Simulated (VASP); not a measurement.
# CuSn (P6_3/mmc) in VASP: single point with PBEsol

Aim: the single point of CuSn with PBEsol.

All numbers are computed with VASP 6.6.1; they aren't measurements. Logs are shortened: lines on timing, memory, paths and dates and some standing lists are left out, and cuts for length are marked.

## Step 1: The cell of the first run

Symmetry: P6_3/mmc, No. 194, hexagonal system. Conventional cell: a = 4.190 Å, b = 4.190 Å, c = 5.086 Å, α = 90.00°, β = 90.00°, γ = 120.00°. Within 3.4 Å of Cu (site symmetry -3m) lie 2 Cu at 2.54 Å and 6 Sn at 2.73 Å. Within 3.6 Å of Sn (site symmetry -6m2) lie 6 Cu at 2.73 Å and 6 Sn at 3.51 Å.

## Step 2: Single point, PBEsol

INCAR

```
SYSTEM = CuSn
PREC = Accurate
ENCUT = 600
EDIFF = 1E-6
ISMEAR = 1
SIGMA = 0.1
LREAL = .FALSE.
LASPH = .TRUE.
NELM = 120
ALGO = Normal
ISIF = 2
LWAVE = .FALSE.
LCHARG = .TRUE.
GGA = PS
LELF = .TRUE.
LVHAR = .TRUE.
NBANDS = 33
GGA_COMPAT = .FALSE.
```

KPOINTS

```
regular mesh
0
G
  6 6 5
  0 0 0
```

POSCAR

```
CuSn
1.0
    4.1900000000      0.0000000000      0.0000000000
   -2.0950000000      3.6286460000      0.0000000000
    0.0000000000      0.0000000000      5.0860000000
Cu Sn
2 2
Direct
    0.0000000000      0.0000000000      0.0000000000
    0.0000000000      0.0000000000      0.5000000000
    0.3333333333      0.6666666667      0.2500000000
    0.6666666667      0.3333333333      0.7500000000
```

Potentials or basis: VASP PAW PBE potentials, release 64 (Cu, Sn_d).

Launch:

```
$ cat potpaw_PBE.64/Cu/POTCAR potpaw_PBE.64/Sn_d/POTCAR > POTCAR
$ mpirun -np 1 vasp_std > vasp.out
```

OUTCAR:

```text
SYSTEM = CuSn
   PREC = Accurate
   ENCUT = 600
   EDIFF = 1E-6
   ISMEAR = 1
   LREAL = .FALSE.
   LASPH = .TRUE.
   NELM = 120
   ISIF = 2
   GGA = PS

 ion  position               nearest neighbor table
   1  0.000  0.000  0.000-   2 2.54   2 2.54   3 2.73   4 2.73   3 2.73   4 2.73   4 2.73   3 2.73

   2  0.000  0.000  0.500-   1 2.54   1 2.54   3 2.73   4 2.73   3 2.73   4 2.73   4 2.73   3 2.73

   3  0.333  0.667  0.250-   1 2.73   2 2.73   1 2.73   2 2.73   1 2.73   2 2.73   4 3.51   4 3.51
                             4 3.51   4 3.51   4 3.51   4 3.51
   4  0.667  0.333  0.750-   1 2.73   2 2.73   1 2.73   2 2.73   1 2.73   2 2.73   3 3.51   3 3.51
                             3 3.51   3 3.51   3 3.51   3 3.51

  LATTYP: Found a hexagonal cell.
 ALAT       =     4.1900000000
 C/A-ratio  =     1.2138424821

  Lattice vectors:

 A1 = (   4.1900000000,   0.0000000000,   0.0000000000)
 A2 = (  -2.0950000000,   3.6286460000,   0.0000000000)
 A3 = (   0.0000000000,   0.0000000000,   5.0860000000)

Analysis of symmetry for initial positions (statically):
=====================================================================
 Subroutine PRICEL returns:
 Original cell was already a primitive cell.

 Routine SETGRP: Setting up the symmetry group for a
 hexagonal supercell.

 Subroutine GETGRP returns: Found 24 space group operations
 (whereof 12 operations were pure point group operations)
 out of a pool of 24 trial point group operations.

The static configuration has the point symmetry D_3d.
 The point group associated with its full space group is D_6h.

Analysis of symmetry for dynamics (positions and initial velocities):
=====================================================================
 Subroutine PRICEL returns:
 Original cell was already a primitive cell.

 Routine SETGRP: Setting up the symmetry group for a
 hexagonal supercell.

 Subroutine GETGRP returns: Found 24 space group operations
 (whereof 12 operations were pure point group operations)
 out of a pool of 24 trial point group operations.

The dynamic configuration has the point symmetry D_3d.
 The point group associated with its full space group is D_6h.

 Subroutine INISYM returns: Found 24 space group operations
 (whereof 12 operations are pure point group operations),
 and found     1 'primitive' translations

----------------------------------------------------------------------------------------

                                     Primitive cell

  volume of cell :      77.3277

  direct lattice vectors                    reciprocal lattice vectors
     4.190000000  0.000000000  0.000000000     0.238663484  0.137792444  0.000000000
    -2.095000000  3.628646000  0.000000000     0.000000000  0.275584888  0.000000000
     0.000000000  0.000000000  5.086000000     0.000000000  0.000000000  0.196618168

  length of vectors
     4.190000000  4.189999617  5.086000000     0.275584862  0.275584888  0.196618168

  position of ions in fractional coordinates (direct lattice)
     0.000000000  0.000000000  0.000000000
     0.000000000  0.000000000  0.500000000
     0.333333333  0.666666667  0.250000000
     0.666666667  0.333333333  0.750000000

  ion indices of the primitive-cell ions
   primitive index   ion index
                 1           1
                 2           2
                 3           3
                 4           4

----------------------------------------------------------------------------------------

 KPOINTS: regular mesh

Automatic generation of k-mesh.
 Grid dimensions read from file:
 generate k-points for:    6    6    5

 Generating k-lattice:

  Cartesian coordinates                     Fractional coordinates (reciprocal lattice)
     0.039777247  0.022965407  0.000000000     0.166666667  0.000000000  0.000000000
     0.000000000  0.045930815  0.000000000     0.000000000  0.166666667  0.000000000
     0.000000000  0.000000000  0.039323634     0.000000000  0.000000000  0.200000000

  Length of vectors
     0.045930810  0.045930815  0.039323634

  Shift w.r.t. Gamma in fractional coordinates (k-lattice)
     0.000000000  0.000000000  0.000000000

 Subroutine IBZKPT returns following result:
 ===========================================

 Found     21 irreducible k-points:

 Following reciprocal coordinates:
            Coordinates               Weight
  0.000000  0.000000  0.000000      1.000000
  0.166667 -0.000000  0.000000      6.000000
  0.333333 -0.000000  0.000000      6.000000
  0.500000 -0.000000  0.000000      3.000000
  0.166667  0.166667  0.000000      6.000000
  0.333333  0.166667  0.000000     12.000000
[... 13 lines left out ...]
  0.333333  0.166667  0.400000     24.000000
  0.333333  0.333333  0.400000      4.000000
   k-points           NKPTS =     21   k-points in BZ     NKDIM =     21   number of bands    NBANDS=     33
   number of dos      NEDOS =    301   number of ions     NIONS =      4
   total plane-waves  NPLWV =  54432
   dimension x,y,z NGX =    36 NGY =   36 NGZ =   42
   dimension x,y,z NGXF=    72 NGYF=   72 NGZF=   84
   ions per type =               2   2
   NGX,Y,Z   is equivalent  to a cutoff of  14.28, 14.28, 13.73 a.u.
   NGXF,Y,Z  is equivalent  to a cutoff of  28.57, 28.57, 27.46 a.u.
 SYSTEM =  CuSn
   PREC   = accura    normal or accurate (medium, high low for compatibility)
   ISTART =      0    job   : 0-new  1-cont  2-samecut
   ICHARG =      2    charge: 1-file 2-atom 10-const
   ISPIN  =      1    spin polarized calculation?
   LNONCOLLINEAR =      F non collinear calculations
   LSORBIT =      F    spin-orbit coupling
   LASPH  =      T    aspherical Exc in radial PAW
   ENCUT  =  600.0 eV  44.10 Ry    6.64 a.u.   8.37  8.37 10.16*2*pi/ulx,y,z
   NELM   =    120;   NELMIN=  2; NELMDL= -5     # of ELM steps
   EDIFF  = 0.1E-05   stopping-criterion for ELM
   LREAL  =      F    real-space projection
   EDIFFG = 0.1E-04   stopping-criterion for IOM
   NSW    =      0    number of steps for IOM
   IBRION =     -1    ionic relax: 0-MD 1-quasi-New 2-CG
   NFREE  =      0    steps in history (QN), initial steepest desc. (CG)
   ISIF   =      2    stress and relaxation
   ISYM   =      2    0-nonsym 1-usesym 2-fastsym
   POTIM  = 0.5000    time-step for ionic-motion
   TEBEG  =    0.0;   TEEND  =   0.0 temperature during run
   PSTRESS=    0.0 pullay stress
   NELECT =      50.0000    total number of electrons
   NUPDOWN=      -1.0000    fix difference up-down
   EMIN   =  10.00;   EMAX   =-10.00  energy-range for DOS
   EFERMI =   0.00;   METHOD = LEGACY
   ISMEAR =     1;   SIGMA  =   0.10  broadening in eV -4-tet -1-fermi 0-gaus
   EFERMI_NEDOS =   21; number of points for ismear=-14 and -15
   IALGO  =     38    algorithm
   IMIX   =      4    mixing-type and parameters
     AMIX     =   0.40;   BMIX     =  1.00
     AMIX_MAG =   1.60;   BMIX_MAG =  1.00
  volume/ion in A,a.u.               =      19.33       130.46
  Fermi-wavevector in a.u.,A,eV,Ry     =   1.415641  2.675174 27.266617  2.004040
  Thomas-Fermi vector in A             =   2.537058
   LORBIT       =      0    0 simple, 1 ext, 2 COOP (PROOUT), +10 PAW based schemes
   GGA     = PS    functional components
   LHFCALC =     F    Hartree Fock is set to
   AEXX    =    0.0000 exact exchange contribution
   IVDW    =     0    specifies the selected vdW correction
   LEPSILON=     F    determine dielectric tensor
   LRPA    =     F    only Hartree local field effects (RPA)
 non-spin polarized calculation
 Methfessel and Paxton  Order N= 1 SIGMA  =   0.10
  energy-cutoff  :      600.00
  volume of cell :       77.33
 maximum number of plane-waves:      2606
 NGX is ok and might be reduce to    36
   NGX = 17   NGY = 17   NGZ = 21

 number of electron      49.9999987 magnetization

 Free energy of the ion-electron system (eV)
  ---------------------------------------------------
  ext. energy  EPLUGINS =         0.00000000
  ---------------------------------------------------
  free energy    TOTEN  =       -17.27135311 eV

  energy without entropy =      -17.27345304  energy(sigma->0) =      -17.27205309

 E-fermi :   7.7268     XC(G=0): -11.2372

 val. band max:        7.6911892135   @ k =   0.3333   0.3333   0.0000
 cond. band min:       7.8050437819   @ k =   0.3333  -0.0000   0.4000
 fundamental gap:      0.1138545684
 Fermi energy:         7.7268292907

 k-point     1 :       0.0000    0.0000    0.0000
  band No.  band energies     occupation
      1     -13.5067      2.00000
      2     -13.5067      2.00000
      3     -13.4781      2.00000
      4     -13.4481      2.00000
      5     -13.4481      2.00000
      6     -13.4428      2.00000
[... 25 lines left out ...]
     32      14.9834      0.00000
     33      15.2661      0.00000

 k-point     2 :       0.1667   -0.0000    0.0000
  band No.  band energies     occupation
      1     -13.5109      2.00000
      2     -13.5042      2.00000
      3     -13.4791      2.00000
      4     -13.4572      2.00000
      5     -13.4459      2.00000
      6     -13.4361      2.00000
[... 25 lines left out ...]
     32      14.5458      0.00000
     33      14.6048      0.00000

 k-point     3 :       0.3333   -0.0000    0.0000
  band No.  band energies     occupation
      1     -13.5186      2.00000
      2     -13.5022      2.00000
      3     -13.4882      2.00000
      4     -13.4557      2.00000
      5     -13.4387      2.00000
      6     -13.4271      2.00000
[... 25 lines left out ...]
     32      13.8235      0.00000
     33      16.0196      0.00000

 k-point     4 :       0.5000   -0.0000    0.0000
  band No.  band energies     occupation
      1     -13.5221      2.00000
      2     -13.5033      2.00000
      3     -13.4940      2.00000
      4     -13.4510      2.00000
      5     -13.4347      2.00000
      6     -13.4305      2.00000
[... 565 lines left out ...]
     32      15.1796      0.00000
     33      17.1287      0.00000

 k-point    20 :       0.3333    0.1667    0.4000
  band No.  band energies     occupation
      1     -13.4921      2.00000
      2     -13.4863      2.00000
      3     -13.4798      2.00000
      4     -13.4548      2.00000
      5     -13.4531      2.00000
      6     -13.4363      2.00000
[... 25 lines left out ...]
     32      16.1673      0.00000
     33      16.7237      0.00000

 k-point    21 :       0.3333    0.3333    0.4000
  band No.  band energies     occupation
      1     -13.4896      2.00000
      2     -13.4826      2.00000
      3     -13.4826      2.00000
      4     -13.4488      2.00000
      5     -13.4364      2.00000
      6     -13.4364      2.00000
[... 25 lines left out ...]
     32      16.1205      0.00000
     33      16.1658      0.00000

------------------------ aborting loop because EDIFF is reached ----------------------------------------

  FORCE on cell =-STRESS in cart. coord.  units (eV):
  Direction    XX          YY          ZZ          XY          YZ          ZX
  --------------------------------------------------------------------------------------
  -------------------------------------------------------------------------------------
  Total       -2.3812583     -2.3812577     -1.6316539     -0.0000000      0.0000000     -0.0000000
  in kB      -49.3380646    -49.3380526    -33.8067684     -0.0000000      0.0000000     -0.0000000
  external PRESSURE =     -44.1609619 kB  Pullay stress =       0.0000000 kB

 VOLUME and BASIS-vectors are now :
 -----------------------------------------------------------------------------
  energy-cutoff  :      600.00
  volume of cell :       77.33
      direct lattice vectors                 reciprocal lattice vectors
     4.190000000  0.000000000  0.000000000     0.238663484  0.137792444  0.000000000
    -2.095000000  3.628646000  0.000000000     0.000000000  0.275584888  0.000000000
     0.000000000  0.000000000  5.086000000     0.000000000  0.000000000  0.196618168

 POSITION                                       TOTAL-FORCE (eV/Angst)
 -----------------------------------------------------------------------------------
      0.00000      0.00000      0.00000        -0.000000      0.000000      0.000000
      0.00000      0.00000      2.54300        -0.000000      0.000000      0.000000
     -0.00000      2.41910      1.27150        -0.000000     -0.000000      0.000000
      2.09500      1.20955      3.81450         0.000000      0.000000     -0.000000
 -----------------------------------------------------------------------------------
    total drift:                               -0.000000      0.000000     -0.000000

  FREE ENERGIE OF THE ION-ELECTRON SYSTEM (eV)
  ---------------------------------------------------
  free  energy   TOTEN  =       -17.2713531130 eV

  energy  without entropy=      -17.2734530388  energy(sigma->0) =      -17.27205309
```

It took 81 s on 1 thread of Intel Xeon 8481C, shared host; peak memory 0.26 GiB.

Results:

| Quantity | Value |
| --- | --- |
| Free energy | -17.2714 eV |
| Pressure | -4.4 GPa |
| Band gap on the k mesh | zero (bands 25 and 26 overlap by 4.13 eV) |

Stress tensor (GPa, compression positive):
```
-4.93  0.00  0.00
 0.00 -4.93  0.00
 0.00  0.00 -3.38
```

Caveat: the cell stands under tension; the PAW data sets were made with another functional, which shifts forces and pressure a little; spin-orbit coupling is left out, which moves the levels of the heavy elements.

The gap in the log of VASP goes by the Fermi energy; the results here count the filled bands.